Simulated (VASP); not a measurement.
# CeSi2Mo2C (P4/mmm) in VASP: relaxation of cell and atoms with PBEsol+U

Aim: the relaxation of cell and atoms of CeSi2Mo2C with PBEsol+U.

Program: VASP 6.6.1. These are calculated values, not measurements. Logs are shortened: lines on timing, memory, paths and dates and some standing lists are left out, and cuts for length are marked.

**1. The cell of the first run**

The structure is tetragonal, space group P4/mmm (No. 123). Conventional cell: a = 4.218 Å, b = 4.218 Å, c = 5.363 Å, α = 90.00°, β = 90.00°, γ = 90.00°. Ce (site symmetry 4/mmm) has 2 C at 2.68 Å and 8 Si at 3.21 Å and 8 Mo at 3.41 Å within 3.5 Å. Si (site symmetry 4mm) has 2 Si at 2.37 to 2.99 Å and 4 Mo at 2.59 Å within 3.1 Å. Within 2.8 Å of Mo (site symmetry mmm) lie 2 C at 2.11 Å and 4 Si at 2.59 Å. C (site symmetry 4/mmm) has 4 Mo at 2.11 Å and 2 Ce at 2.68 Å within 2.8 Å.

**2. Relaxation of cell and atoms, PBEsol+U, collinear spin, ferromagnetic start**

Contents of INCAR:

```
  PREC = Accurate
  ENCUT = 600
  EDIFF = 1E-6
  ISMEAR = -1
  SIGMA = 0.1
  LREAL = False
  LASPH = True
  NELM = 150
  ALGO = Normal
  ISIF = 3
  LWAVE = False
  LCHARG = False
  ISPIN = 2
  MAGMOM = 1 0 0 0 0 0
  LORBIT = 11
  LMAXMIX = 6
  LDAU = True
  LDAUTYPE = 2
  LDAUL = 3 -1 -1 -1
  LDAUU = 5 0 0 0
  LDAUJ = 0 0 0 0
  LDAUPRINT = 1
  GGA = PS
  IBRION = 2
  NSW = 80
  EDIFFG = -0.01
  KPAR = 4
```

Contents of KPOINTS:

```
Automatic mesh
0
Gamma
  8 8 6
```

Contents of POSCAR:

```
CeSi2Mo2C
1.0
    4.2175555450      0.0000000000      0.0000000000
    0.0000000000      4.2175555450      0.0000000000
    0.0000000000      0.0000000000      5.3630902700
Ce Si Mo C
1 2 2 1
Direct
    0.0000000000      0.0000000000      0.5000000000
    0.5000000000      0.5000000000      0.7211725600
    0.5000000000      0.5000000000      0.2788274400
    0.5000000000      0.0000000000      0.0000000000
    0.0000000000      0.5000000000      0.0000000000
    0.0000000000      0.0000000000      0.0000000000
```

Potentials or basis: VASP PAW PBE potentials, release 64 (Ce, Si, Mo_sv, C).

The run is started by

```console
$ cat potpaw_PBE.64/Ce/POTCAR potpaw_PBE.64/Si/POTCAR potpaw_PBE.64/Mo_sv/POTCAR potpaw_PBE.64/C/POTCAR > POTCAR
$ mpirun -np 4 vasp_std > vasp.out
```

OUTCAR:

```text
PREC = Accurate
   ENCUT = 600
   EDIFF = 1E-6
   ISMEAR = -1
   LREAL = False
   LASPH = True
   NELM = 150
   ISIF = 3
   ISPIN = 2
   LORBIT = 11
   GGA = PS
   IBRION = 2
   NSW = 80
   EDIFFG = -0.01

 ion  position               nearest neighbor table
   1  0.000  0.000  0.500-
   2  0.500  0.500  0.721-   3 2.37   4 2.59   5 2.59   4 2.59   5 2.59   3 2.99
   3  0.500  0.500  0.279-   2 2.37   4 2.59   5 2.59   4 2.59   5 2.59   2 2.99
   4  0.500  0.000  0.000-   6 2.11   6 2.11   2 2.59   2 2.59   3 2.59   3 2.59   5 2.98   5 2.98
                             5 2.98   5 2.98
   5  0.000  0.500  0.000-   6 2.11   6 2.11   2 2.59   3 2.59   2 2.59   3 2.59   4 2.98   4 2.98
                             4 2.98   4 2.98
   6  0.000  0.000  0.000-   4 2.11   5 2.11   5 2.11   4 2.11

  LATTYP: Found a simple tetragonal cell.
 ALAT       =     4.2175555450
 C/A-ratio  =     1.2716110583

  Lattice vectors:

 A1 = (   4.2175555450,   0.0000000000,   0.0000000000)
 A2 = (   0.0000000000,   4.2175555450,   0.0000000000)
 A3 = (   0.0000000000,   0.0000000000,   5.3630902700)

Analysis of symmetry for initial positions (statically):
=====================================================================
 Subroutine PRICEL returns:
 Original cell was already a primitive cell.

 Routine SETGRP: Setting up the symmetry group for a
 simple tetragonal supercell.

 Subroutine GETGRP returns: Found 16 space group operations
 (whereof 16 operations were pure point group operations)
 out of a pool of 16 trial point group operations.

The static configuration has the point symmetry D_4h.

Analysis of symmetry for dynamics (positions and initial velocities):
=====================================================================
 Subroutine PRICEL returns:
 Original cell was already a primitive cell.

 Routine SETGRP: Setting up the symmetry group for a
 simple tetragonal supercell.

 Subroutine GETGRP returns: Found 16 space group operations
 (whereof 16 operations were pure point group operations)
 out of a pool of 16 trial point group operations.

The dynamic configuration has the point symmetry D_4h.

Analysis of structural, dynamic, and magnetic symmetry:
=====================================================================
 Subroutine PRICEL returns:
 Original cell was already a primitive cell.

 Routine SETGRP: Setting up the symmetry group for a
 simple tetragonal supercell.

 Subroutine GETGRP returns: Found 16 space group operations
 (whereof 16 operations were pure point group operations)
 out of a pool of 16 trial point group operations.

The overall configuration has the point symmetry D_4h.

 Subroutine INISYM returns: Found 16 space group operations
 (whereof 16 operations are pure point group operations),
 and found     1 'primitive' translations
[... 136 lines left out ...]
   LEPSILON=     F    determine dielectric tensor
   LRPA    =     F    only Hartree local field effects (RPA)
 conjugate gradient relaxation of ions
 spin polarized calculation
  energy-cutoff  :      600.00
  volume of cell :       95.40
 maximum number of plane-waves:      3209
 NGX is ok and might be reduce to    36
   NGX = 17   NGY = 17   NGZ = 21

--------------------------------------- Ionic step        1  -------------------------------------------

 number of electron      52.0000003 magnetization       0.0004588

 Free energy of the ion-electron system (eV)
  ---------------------------------------------------
  ext. energy  EPLUGINS =         0.00000000
  ---------------------------------------------------
  free energy    TOTEN  =       -52.62643288 eV

  energy without entropy =      -52.48310361  energy(sigma->0) =      -52.55476824

------------------------ aborting loop because EDIFF is reached ----------------------------------------

  FORCE on cell =-STRESS in cart. coord.  units (eV):
  Direction    XX          YY          ZZ          XY          YZ          ZX
  --------------------------------------------------------------------------------------
  -------------------------------------------------------------------------------------
  Total       -3.0449769     -3.0449769     -3.3264703      0.0000000      0.0000000      0.0000000
  in kB      -51.1396619    -51.1396619    -55.8672769      0.0000000      0.0000000      0.0000000
  external PRESSURE =     -52.7155336 kB  Pullay stress =       0.0000000 kB
[... 185 lines left out ...]
  FREE ENERGIE OF THE ION-ELECTRON SYSTEM (eV)
  ---------------------------------------------------
  free  energy   TOTEN  =       -52.6730680727 eV

  energy  without entropy=      -52.5394412993  energy(sigma->0) =      -52.60625469

atom =   1  type =  1  l = 3

 onsite density matrix

spin component  1

  0.0435  0.0000 -0.0281 -0.0000  0.0000  0.0000  0.0000
  0.0000  0.0197  0.0000  0.0000 -0.0000  0.0000  0.0000
 -0.0281  0.0000  0.0578 -0.0000  0.0000 -0.0000 -0.0000
 -0.0000  0.0000 -0.0000  0.0886 -0.0000  0.0000  0.0000
  0.0000 -0.0000  0.0000 -0.0000  0.0578  0.0000  0.0281
  0.0000  0.0000 -0.0000  0.0000  0.0000  0.0557  0.0000
  0.0000  0.0000 -0.0000  0.0000  0.0281  0.0000  0.0435

spin component  2

  0.0436  0.0000 -0.0282 -0.0000  0.0000  0.0000 -0.0000
  0.0000  0.0197  0.0000  0.0000 -0.0000  0.0000  0.0000
 -0.0282  0.0000  0.0578 -0.0000 -0.0000 -0.0000 -0.0000
 -0.0000  0.0000 -0.0000  0.0886 -0.0000  0.0000  0.0000
  0.0000 -0.0000 -0.0000 -0.0000  0.0578  0.0000  0.0282
  0.0000  0.0000 -0.0000  0.0000  0.0000  0.0558  0.0000
 -0.0000  0.0000 -0.0000  0.0000  0.0282  0.0000  0.0436

 occupancies and eigenvectors

  o =  0.0197  v =  0.0000  1.0000  0.0000  0.0000  0.0000 -0.0000  0.0000  0.0000  0.0000  0.0000  0.0000  0.0000  0.0000  0.0000      0.0000  0.0000  0.0000  0.0000  0.0000  0.0000  0.0000  0.0000  0.0000  0.0000  0.0000  0.0000  0.0000  0.0000
  o =  0.0197  v =  0.0000  0.0000  0.0000  0.0000  0.0000  0.0000  0.0000  0.0000  1.0000 -0.0000 -0.0000  0.0000  0.0000 -0.0000      0.0000  0.0000  0.0000  0.0000  0.0000  0.0000  0.0000  0.0000  0.0000  0.0000  0.0000  0.0000  0.0000  0.0000
  o =  0.0216  v =  0.0000  0.0000 -0.0000  0.0000 -0.6144  0.0000  0.7890  0.0000  0.0000  0.0000  0.0000  0.0000  0.0000  0.0000      0.0000  0.0000  0.0000  0.0000  0.0000  0.0000  0.0000  0.0000  0.0000  0.0000  0.0000  0.0000  0.0000  0.0000
  o =  0.0216  v = -0.7890  0.0000 -0.6144 -0.0000  0.0000  0.0000  0.0000  0.0000  0.0000  0.0000  0.0000  0.0000  0.0000  0.0000      0.0000  0.0000  0.0000  0.0000  0.0000  0.0000  0.0000  0.0000  0.0000  0.0000  0.0000  0.0000  0.0000  0.0000
  o =  0.0216  v =  0.0000  0.0000  0.0000  0.0000  0.0000  0.0000  0.0000 -0.7889  0.0000 -0.6145 -0.0000  0.0000  0.0000 -0.0000      0.0000  0.0000  0.0000  0.0000  0.0000  0.0000  0.0000  0.0000  0.0000  0.0000  0.0000  0.0000  0.0000  0.0000
  o =  0.0216  v =  0.0000  0.0000  0.0000  0.0000  0.0000  0.0000  0.0000  0.0000  0.0000 -0.0000  0.0000 -0.6145 -0.0000  0.7889      0.0000  0.0000  0.0000  0.0000  0.0000  0.0000  0.0000  0.0000  0.0000  0.0000  0.0000  0.0000  0.0000  0.0000
  o =  0.0557  v =  0.0000  0.0000  0.0000  0.0000  0.0000  1.0000  0.0000  0.0000  0.0000  0.0000  0.0000  0.0000  0.0000  0.0000      0.0000  0.0000  0.0000  0.0000  0.0000  0.0000  0.0000  0.0000  0.0000  0.0000  0.0000  0.0000  0.0000  0.0000
  o =  0.0558  v =  0.0000  0.0000  0.0000  0.0000  0.0000  0.0000  0.0000  0.0000 -0.0000  0.0000 -0.0000 -0.0000  1.0000 -0.0000      0.0000  0.0000  0.0000  0.0000  0.0000  0.0000  0.0000  0.0000  0.0000  0.0000  0.0000  0.0000  0.0000  0.0000
  o =  0.0797  v = -0.6144  0.0000  0.7890  0.0000 -0.0000 -0.0000 -0.0000  0.0000  0.0000  0.0000  0.0000  0.0000  0.0000  0.0000      0.0000  0.0000  0.0000  0.0000  0.0000  0.0000  0.0000  0.0000  0.0000  0.0000  0.0000  0.0000  0.0000  0.0000
  o =  0.0797  v =  0.0000 -0.0000  0.0000 -0.0000  0.7890 -0.0000  0.6144  0.0000  0.0000  0.0000  0.0000  0.0000  0.0000  0.0000      0.0000  0.0000  0.0000  0.0000  0.0000  0.0000  0.0000  0.0000  0.0000  0.0000  0.0000  0.0000  0.0000  0.0000
  o =  0.0797  v =  0.0000  0.0000  0.0000  0.0000  0.0000  0.0000  0.0000  0.0000 -0.0000  0.0000 -0.0000  0.7889  0.0000  0.6145      0.0000  0.0000  0.0000  0.0000  0.0000  0.0000  0.0000  0.0000  0.0000  0.0000  0.0000  0.0000  0.0000  0.0000
  o =  0.0797  v =  0.0000  0.0000  0.0000  0.0000  0.0000  0.0000  0.0000 -0.6145  0.0000  0.7889  0.0000 -0.0000 -0.0000  0.0000      0.0000  0.0000  0.0000  0.0000  0.0000  0.0000  0.0000  0.0000  0.0000  0.0000  0.0000  0.0000  0.0000  0.0000
  o =  0.0886  v =  0.0000 -0.0000 -0.0000  1.0000  0.0000 -0.0000  0.0000  0.0000  0.0000  0.0000  0.0000  0.0000  0.0000  0.0000      0.0000  0.0000  0.0000  0.0000  0.0000  0.0000  0.0000  0.0000  0.0000  0.0000  0.0000  0.0000  0.0000  0.0000
  o =  0.0886  v =  0.0000  0.0000  0.0000  0.0000  0.0000  0.0000  0.0000  0.0000  0.0000 -0.0000  1.0000  0.0000  0.0000 -0.0000      0.0000  0.0000  0.0000  0.0000  0.0000  0.0000  0.0000  0.0000  0.0000  0.0000  0.0000  0.0000  0.0000  0.0000

--------------------------------------- Ionic step        6  -------------------------------------------

 number of electron      51.9999999 magnetization      -0.0001465

 Free energy of the ion-electron system (eV)
  ---------------------------------------------------
  ext. energy  EPLUGINS =         0.00000000
  ---------------------------------------------------
  free energy    TOTEN  =       -52.67323274 eV

  energy without entropy =      -52.53938357  energy(sigma->0) =      -52.60630816

 E-fermi :  10.4953     XC(G=0): -12.1564

 val. band max:       10.4887748756   @ k =   0.1250   0.0000   0.1667
 cond. band min:      10.5042948559   @ k =   0.0000   0.0000   0.3333
 fundamental gap:      0.0155199803
 Fermi energy:        10.4952898324

 spin component 1

 k-point     1 :       0.0000    0.0000    0.0000
  band No.  band energies     occupation
      1     -50.3414      1.00000
      2     -50.2435      1.00000
      3     -25.0652      1.00000
      4     -24.7765      1.00000
      5     -24.7765      1.00000
      6     -24.5101      1.00000
[... 1708 lines left out ...]
  FREE ENERGIE OF THE ION-ELECTRON SYSTEM (eV)
  ---------------------------------------------------
  free  energy   TOTEN  =       -52.6732327424 eV

  energy  without entropy=      -52.5393835742  energy(sigma->0) =      -52.60630816

 reached required accuracy - stopping structural energy minimisation

 total charge

# of ion       s       p       d       f       tot
--------------------------------------------------
    1        1.997   5.716   1.048   0.729   9.490
    2        0.755   0.936   0.000   0.000   1.691
    3        0.755   0.936   0.000   0.000   1.691
    4        2.322   6.235   4.096   0.000  12.654
    5        2.322   6.235   4.096   0.000  12.654
    6        0.895   1.494   0.000   0.000   2.389
--------------------------------------------------
tot          9.047  21.552   9.241   0.729  40.569

 magnetization (x)

# of ion       s       p       d       f       tot
--------------------------------------------------
    1       -0.000   0.000  -0.000  -0.000  -0.000
    2        0.000   0.000   0.000   0.000   0.000
    3        0.000   0.000   0.000   0.000   0.000
    4        0.000   0.000   0.000   0.000   0.000
    5        0.000   0.000   0.000   0.000   0.000
    6        0.000   0.000   0.000   0.000   0.000
--------------------------------------------------
tot          0.000   0.000   0.000  -0.000  -0.000
```

Wall time 10 min (4 MPI ranks of Intel Xeon 6975P-C (Granite Rapids), shared host); peak memory 0.59 GiB.

What came out:

```yaml
Free_energy: -52.6732 eV
Relaxed_volume: 15.44 Å³/atom
Relaxed_cell: a = 4.184 Å, b = 4.184 Å, c = 5.293 Å, α = 90.00°, β = 90.00°, γ = 90.00°
Space_group_after_relaxing_to_0.05_Å: P4/mmm (No. 123)
Energy_gained_by_relaxing: 7.8 meV/atom
Ionic_steps: 6
Pressure_after_relaxing: 0.0 GPa
Largest_force_after_relaxing: 0.009 eV/Å
Band_gap_on_the_k_mesh: zero (filled and empty bands overlap)
Net_moment: 0.00 μB per cell
Valence_electrons_inside_the_program's_atomic_spheres: Ce 9.49; Si 1.69; Mo 12.65; C 2.39
```

Forces on the atoms (eV/Å):
```
Ce   0.000  0.000  0.000
Si   0.000  0.000  0.009
Si   0.000  0.000 -0.009
Mo   0.000  0.000  0.000
Mo   0.000  0.000  0.000
C    0.000  0.000  0.000
```

The path:
```csv
step,energy change (eV),largest force (eV/Å),pressure (GPa),volume (Å³)
1,0.0000,0.0016,-5.27,95.40
2,0.0942,0.3213,10.70,88.36
3,-0.0452,0.1095,-0.07,92.77
4,-0.0452,0.1115,0.05,92.72
5,-0.0466,0.0482,0.03,92.63
6,-0.0468,0.0090,0.03,92.65
```

Final structure:
```
CELL_PARAMETERS angstrom
4.18397 0.00000 0.00000
0.00000 4.18397 0.00000
0.00000 0.00000 5.29254
ATOMIC_POSITIONS crystal
Ce 0.00000 0.00000 0.50000
Si 0.50000 0.50000 0.72050
Si 0.50000 0.50000 0.27950
Mo 0.50000 0.00000 0.00000
Mo 0.00000 0.50000 0.00000
C 0.00000 0.00000 0.00000
```

Eigenvalues of the final occupation matrices:
```csv
site,spin,trace,eigenvalues
site 1 f,1,0.37,0.02 0.02 0.02 0.06 0.08 0.08 0.09
site 1 f,2,0.37,0.02 0.02 0.02 0.06 0.08 0.08 0.09
```

Caveat: the magnetic or orbital state may not be the lowest; the PAW data sets were made with another functional, which shifts forces and pressure a little; spin-orbit coupling is left out, which moves the levels of the heavy elements. The state reached can hang on the start; a lower one may exist.
